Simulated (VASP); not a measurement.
# ZnP8 in VASP: notebook

ZnP8 is run at these levels: PBE+D3(BJ); tasks: single point.

All numbers are computed with VASP 6.6.1; they aren't measurements. Logs are shortened: lines on timing, memory, paths and dates and some standing lists are left out, and cuts for length are marked.

## (1) The cell of the first run

The cell holds a slab with vacuum, 9 atoms: a = 3.323 Å, b = 4.167 Å, c = 26.264 Å, α = 90.00°, β = 90.00°, γ = 90.00°.

## (2) Single point, PBE+D3(BJ)

Input file INCAR:

```
ALGO = Normal
DIPOL = 0.5 0.5 0.489
EDIFF = 1E-6
ENCUT = 520
GGA = PE
IDIPOL = 3
ISIF = 2
ISMEAR = 0
IVDW = 12
LASPH = True
LCHARG = False
LDIPOL = True
LREAL = False
LWAVE = False
NBANDS = 36
NELM = 80
PREC = Accurate
SIGMA = 0.1
```

Input file KPOINTS:

```
k-points
0
Gamma
  9 7 1
```

Input file POSCAR:

```
ZnP8
1.0
    3.3225243309      0.0000000000      0.0000000000
    0.0000000000      4.1668622004      0.0000000000
    0.0000000000      0.0000000000     26.2641153283
P Zn
8 1
Direct
    0.5000000000      0.9280971962      0.3236354964
    0.0000000000      0.5719028038      0.3236354964
    0.5000000000      0.0719028038      0.4061950989
    0.0000000000      0.4280971962      0.4061950989
    0.0000000000      0.9278178076      0.5173263509
    0.5000000000      0.5721821924      0.5173263509
    0.0000000000      0.0732359302      0.5997013578
    0.5000000000      0.4267640698      0.5997013578
    0.0000000000      0.3232359302      0.7107146666
```

Potentials or basis: VASP PAW PBE potentials, release 64 (P, Zn).

On the command line:

```bash
$ cat potpaw_PBE.64/P/POTCAR potpaw_PBE.64/Zn/POTCAR > POTCAR
$ mpirun -np 1 vasp_std > vasp.out
```

OUTCAR:

```text
EDIFF = 1E-6
   ENCUT = 520
   GGA = PE
   ISIF = 2
   ISMEAR = 0
   IVDW = 12
   LASPH = True
   LREAL = False
   NELM = 80
   PREC = Accurate
 IVDW          = 12

 ion  position               nearest neighbor table
   1  0.500  0.928  0.324-   2 2.23   2 2.23   3 2.25
   2  0.000  0.572  0.324-   1 2.23   1 2.23   4 2.25
   3  0.500  0.072  0.406-   4 2.23   4 2.23   1 2.25
   4  0.000  0.428  0.406-   3 2.23   3 2.23   2 2.25
   5  0.000  0.928  0.517-   6 2.23   6 2.23   7 2.25
   6  0.500  0.572  0.517-   5 2.23   5 2.23   8 2.25
   7  0.000  0.073  0.600-   8 2.22   8 2.22   5 2.25
   8  0.500  0.427  0.600-   7 2.22   7 2.22   6 2.25
   9  0.000  0.323  0.711-

  LATTYP: Found a simple orthorhombic cell.
 ALAT       =     3.3225243309
 B/A-ratio  =     1.2541254135
 C/A-ratio  =     7.9048677188

  Lattice vectors:

 A1 = (   3.3225243309,   0.0000000000,   0.0000000000)
 A2 = (   0.0000000000,   4.1668622004,   0.0000000000)
 A3 = (   0.0000000000,   0.0000000000,  26.2641153283)

Analysis of symmetry for initial positions (statically):
=====================================================================
 Subroutine PRICEL returns:
 Original cell was already a primitive cell.

 Routine SETGRP: Setting up the symmetry group for a
 simple orthorhombic supercell.

 Subroutine GETGRP returns: Found  2 space group operations
 (whereof  2 operations were pure point group operations)
 out of a pool of  8 trial point group operations.

The static configuration has the point symmetry C_1h.

Analysis of symmetry for dynamics (positions and initial velocities):
=====================================================================
 Subroutine PRICEL returns:
 Original cell was already a primitive cell.

 Routine SETGRP: Setting up the symmetry group for a
 simple orthorhombic supercell.

 Subroutine GETGRP returns: Found  2 space group operations
 (whereof  2 operations were pure point group operations)
 out of a pool of  8 trial point group operations.

The dynamic configuration has the point symmetry C_1h.

 Subroutine INISYM returns: Found  2 space group operations
 (whereof  2 operations are pure point group operations),
 and found     1 'primitive' translations

----------------------------------------------------------------------------------------

                                     Primitive cell

  volume of cell :     363.6136

  direct lattice vectors                    reciprocal lattice vectors
     3.322524331  0.000000000  0.000000000     0.300975975  0.000000000  0.000000000
     0.000000000  4.166862200  0.000000000     0.000000000  0.239988738  0.000000000
     0.000000000  0.000000000 26.264115328     0.000000000  0.000000000  0.038074764

  length of vectors
     3.322524331  4.166862200 26.264115328     0.300975975  0.239988738  0.038074764

  position of ions in fractional coordinates (direct lattice)
     0.500000000  0.928097196  0.323635496
     0.000000000  0.571902804  0.323635496
     0.500000000  0.071902804  0.406195099
     0.000000000  0.428097196  0.406195099
     0.000000000  0.927817808  0.517326351
     0.500000000  0.572182192  0.517326351
     0.000000000  0.073235930  0.599701358
     0.500000000  0.426764070  0.599701358
     0.000000000  0.323235930  0.710714667

  ion indices of the primitive-cell ions
   primitive index   ion index
                 1           1
                 2           2
                 3           3
                 4           4
                 5           5
                 6           6
                 7           7
                 8           8
                 9           9

----------------------------------------------------------------------------------------

 KPOINTS: k-points

Automatic generation of k-mesh.
 Grid dimensions read from file:
 generate k-points for:    9    7    1

 Generating k-lattice:

  Cartesian coordinates                     Fractional coordinates (reciprocal lattice)
     0.033441775  0.000000000  0.000000000     0.111111111  0.000000000  0.000000000
     0.000000000  0.034284105  0.000000000     0.000000000  0.142857143  0.000000000
     0.000000000  0.000000000  0.038074764     0.000000000  0.000000000  1.000000000

  Length of vectors
     0.033441775  0.034284105  0.038074764

  Shift w.r.t. Gamma in fractional coordinates (k-lattice)
     0.000000000  0.000000000  0.000000000

 Subroutine IBZKPT returns following result:
 ===========================================

 Found     20 irreducible k-points:

 Following reciprocal coordinates:
            Coordinates               Weight
  0.000000  0.000000  0.000000      1.000000
  0.111111  0.000000  0.000000      2.000000
  0.222222  0.000000  0.000000      2.000000
  0.333333  0.000000  0.000000      2.000000
  0.444444  0.000000  0.000000      2.000000
  0.000000  0.142857  0.000000      2.000000
[... 12 lines left out ...]
  0.333333  0.428571  0.000000      4.000000
  0.444444  0.428571  0.000000      4.000000
   k-points           NKPTS =     20   k-points in BZ     NKDIM =     20   number of bands    NBANDS=     36
   number of dos      NEDOS =    301   number of ions     NIONS =      9
   total plane-waves  NPLWV = 175616
   dimension x,y,z NGX =    28 NGY =   32 NGZ =  196
   dimension x,y,z NGXF=    56 NGYF=   64 NGZF=  392
   ions per type =               8   1
   NGX,Y,Z   is equivalent  to a cutoff of  14.01, 12.77, 12.41 a.u.
   NGXF,Y,Z  is equivalent  to a cutoff of  28.02, 25.53, 24.81 a.u.
 SYSTEM =  unknown system
   PREC   = accura    normal or accurate (medium, high low for compatibility)
   ISTART =      0    job   : 0-new  1-cont  2-samecut
   ICHARG =      2    charge: 1-file 2-atom 10-const
   ISPIN  =      1    spin polarized calculation?
   LNONCOLLINEAR =      F non collinear calculations
   LSORBIT =      F    spin-orbit coupling
   LASPH  =      T    aspherical Exc in radial PAW
   ENCUT  =  520.0 eV  38.22 Ry    6.18 a.u.   6.18  7.75 48.83*2*pi/ulx,y,z
   NELM   =     80;   NELMIN=  2; NELMDL= -5     # of ELM steps
   EDIFF  = 0.1E-05   stopping-criterion for ELM
   LREAL  =      F    real-space projection
   EDIFFG = 0.1E-04   stopping-criterion for IOM
   NSW    =      0    number of steps for IOM
   IBRION =     -1    ionic relax: 0-MD 1-quasi-New 2-CG
   NFREE  =      0    steps in history (QN), initial steepest desc. (CG)
   ISIF   =      2    stress and relaxation
   ISYM   =      2    0-nonsym 1-usesym 2-fastsym
   POTIM  = 0.5000    time-step for ionic-motion
   TEBEG  =    0.0;   TEEND  =   0.0 temperature during run
   PSTRESS=    0.0 pullay stress
   NELECT =      52.0000    total number of electrons
   NUPDOWN=      -1.0000    fix difference up-down
   EMIN   =  10.00;   EMAX   =-10.00  energy-range for DOS
   EFERMI =   0.00;   METHOD = LEGACY
   ISMEAR =     0;   SIGMA  =   0.10  broadening in eV -4-tet -1-fermi 0-gaus
   EFERMI_NEDOS =   21; number of points for ismear=-14 and -15
   IALGO  =     38    algorithm
   IMIX   =      4    mixing-type and parameters
     AMIX     =   0.40;   BMIX     =  1.00
     AMIX_MAG =   1.60;   BMIX_MAG =  1.00
  volume/ion in A,a.u.               =      40.40       272.64
  Fermi-wavevector in a.u.,A,eV,Ry     =   0.856109  1.617812  9.972026  0.732923
  Thomas-Fermi vector in A             =   1.972961
   LORBIT       =      0    0 simple, 1 ext, 2 COOP (PROOUT), +10 PAW based schemes
   GGA     = PE    functional components
   LHFCALC =     F    Hartree Fock is set to
   AEXX    =    0.0000 exact exchange contribution
   IVDW    =    12    specifies the selected vdW correction
   LEPSILON=     F    determine dielectric tensor
   LRPA    =     F    only Hartree local field effects (RPA)
 non-spin polarized calculation
 Gauss-broadening in eV      SIGMA  =   0.10
  energy-cutoff  :      520.00
  volume of cell :      363.61
 maximum number of plane-waves:      9856
 NGX is ok and might be reduce to    28
   NGX = 13   NGY = 15   NGZ = 97

 dipolmoment           0.000000      0.000000      0.268476 electrons x Angstroem

 number of electron      51.9999987 magnetization

 dipolmoment           0.000000      0.000000     -0.013863 electrons x Angstroem

 Free energy of the ion-electron system (eV)
  ---------------------------------------------------
  ext. energy  EPLUGINS =         0.00000000
  ---------------------------------------------------
  free energy    TOTEN  =       -42.98057347 eV

  energy without entropy =      -42.97791853  energy(sigma->0) =      -42.97924600

 E-fermi :   0.5080     XC(G=0):  -5.2395

 val. band max:        0.4526413569   @ k =   0.0000   0.0000   0.0000
 cond. band min:       0.5876467354   @ k =   0.0000   0.0000   0.0000
 fundamental gap:      0.1350053785
 Fermi energy:         0.5079713698

 k-point     1 :       0.0000    0.0000    0.0000
  band No.  band energies     occupation
      1     -15.4073      2.00000
      2     -15.2013      2.00000
      3     -12.8005      2.00000
      4     -12.3337      2.00000
      5      -8.5876      2.00000
      6      -8.4721      2.00000
[... 28 lines left out ...]
     35       3.9142      0.00000
     36       4.3094      0.00000

 k-point     2 :       0.1111    0.0000    0.0000
  band No.  band energies     occupation
      1     -15.2600      2.00000
      2     -15.0550      2.00000
      3     -12.6485      2.00000
      4     -12.1828      2.00000
      5      -8.7524      2.00000
      6      -8.6604      2.00000
[... 28 lines left out ...]
     35       3.8039      0.00000
     36       4.4761      0.00000
[... 661 lines left out ...]
     35       4.6868      0.00000
     36       4.8344      0.00000

 k-point    20 :       0.4444    0.4286    0.0000
  band No.  band energies     occupation
      1     -12.2640      2.00000
      2     -12.1386      2.00000
      3     -11.8813      2.00000
      4     -11.7904      2.00000
      5      -9.8910      2.00000
      6      -9.7061      2.00000
[... 28 lines left out ...]
     35       5.0839      0.00000
     36       5.1707      0.00000

------------------------ aborting loop because EDIFF is reached ----------------------------------------

 vacuum level on the upper side and lower side of the slab       (xc-potential included)        -0.100         0.076

 Edisp (eV)   -3.02869

 E8    (eV) :    -1.1889

  FORCE on cell =-STRESS in cart. coord.  units (eV):
  Direction    XX          YY          ZZ          XY          YZ          ZX
  --------------------------------------------------------------------------------------
  -------------------------------------------------------------------------------------
  Total      -0.26660     0.03771    -0.26060     0.00000     0.29952     0.00000
  in kB      -1.17471     0.16616    -1.14828     0.00000     1.31975     0.00000
  external pressure =       -0.72 kB  Pullay stress =        0.00 kB

 VOLUME and BASIS-vectors are now :
 -----------------------------------------------------------------------------
  energy-cutoff  :      520.00
  volume of cell :      363.61
      direct lattice vectors                 reciprocal lattice vectors
     3.322524331  0.000000000  0.000000000     0.300975975  0.000000000  0.000000000
     0.000000000  4.166862200  0.000000000     0.000000000  0.239988738  0.000000000
     0.000000000  0.000000000 26.264115328     0.000000000  0.000000000  0.038074764

 POSITION                                       TOTAL-FORCE (eV/Angst)
 -----------------------------------------------------------------------------------
      1.66126      3.86725      8.50000         0.000000     -0.131139      0.082828
      0.00000      2.38304      8.50000         0.000000      0.127720      0.072375
      1.66126      0.29961     10.66835         0.000000      0.043525     -0.068509
      0.00000      1.78382     10.66835         0.000000     -0.050492     -0.082665
      0.00000      3.86609     13.58712         0.000000     -0.094995     -0.076591
      1.66126      2.38420     13.58712         0.000000      0.045292     -0.011781
      0.00000      0.30516     15.75063         0.000000     -0.121548      0.074936
      1.66126      1.77827     15.75063         0.000000      0.139664      0.008056
      0.00000      1.34688     18.66629         0.000000      0.041973      0.001351
 -----------------------------------------------------------------------------------
    total drift:                               -0.000000     -0.001470      0.000268

  FREE ENERGIE OF THE ION-ELECTRON SYSTEM (eV)
  ---------------------------------------------------
  free  energy   TOTEN  =       -46.0092611636 eV

  energy  without entropy=      -46.0066062273  energy(sigma->0) =      -46.00793370

 vacuum level on the upper side and lower side of the slab         4.780         4.958
```

Run time: 3.7 min. Hardware: 1 thread of AMD EPYC 9R45 (Zen 5), shared host; peak memory 0.49 GiB.

What came out:

- Free energy: -46.0093 eV
- Largest force: 0.155 eV/Å
- Band gap on the k mesh: 0.14 eV
- Dispersion energy per atom: -0.337 eV

Forces on the atoms (eV/Å):
```
P    0.000 -0.131  0.083
P    0.000  0.128  0.072
P    0.000  0.044 -0.069
P    0.000 -0.050 -0.083
P    0.000 -0.095 -0.077
P    0.000  0.045 -0.012
P    0.000 -0.122  0.075
P    0.000  0.140  0.008
Zn   0.000  0.042  0.001
```

Caveat: semilocal functionals underestimate gaps, and a narrow one can read as zero.

## (3) Single point, PBE+D3(BJ)

Input file INCAR:

```
SYSTEM = ZnP8
PREC = Accurate
ENCUT = 520
EDIFF = 1E-6
ISMEAR = 0
SIGMA = 0.1
LREAL = .False.
LASPH = .True.
NELM = 60
ALGO = Normal
ISIF = 2
LWAVE = .False.
LCHARG = .True.
LDIPOL = .True.
IDIPOL = 3
DIPOL = 0.5 0.5 0.487
GGA = PE
IVDW = 12
LELF = .True.
LVHAR = .True.
LVACPOTAV = .True.
NBANDS = 36
```

Input file KPOINTS:

```
regular mesh
0
Gamma
  9 7 1
  0 0 0
```

Changes to POSCAR since step 2:

```diff
@@ -16,2 +16,2 @@
     0.5000000000      0.4267640698      0.5997013578
-    0.0000000000      0.3232359302      0.7107146666
+    0.0000000000      0.5732359302      0.6907794852
```

Potentials or basis: VASP PAW PBE potentials, release 64 (P, Zn).

On the command line:

```bash
$ cat potpaw_PBE.64/P/POTCAR potpaw_PBE.64/Zn/POTCAR > POTCAR
$ mpirun -np 1 vasp_std > vasp.out
```

It took 3.8 min on 1 thread of AMD EPYC 9R45 (Zen 5), shared host; peak memory 0.51 GiB.

The run converged. Its results:

```yaml
Free_energy: -45.9448 eV
Largest_force: 0.288 eV/Å
Band_gap_on_the_k_mesh: 0.08 eV
Dispersion_energy_per_atom: -0.327 eV
```

Forces in eV/Å, atoms in the order of the input:
```
P    0.000 -0.114  0.098
P    0.000  0.107  0.089
P    0.000  0.021 -0.105
P    0.000 -0.020 -0.108
P    0.000 -0.177 -0.081
P    0.000  0.075 -0.179
P    0.000 -0.228  0.177
P    0.000  0.249  0.091
Zn   0.000  0.087  0.018
```

Levels at points of the mesh, in eV from the valence-band top:
```csv
k point,band 22,band 23,band 24,band 25,band 26,band 27,band 28,band 29,band 30,band 31
"(0.00, 0.00, 0.00)",-2.64,-2.28,-1.95,-0.99,0.00,0.08,0.61,0.84,1.02,1.98
```

Caveat: semilocal functionals underestimate gaps, and a narrow one can read as zero.
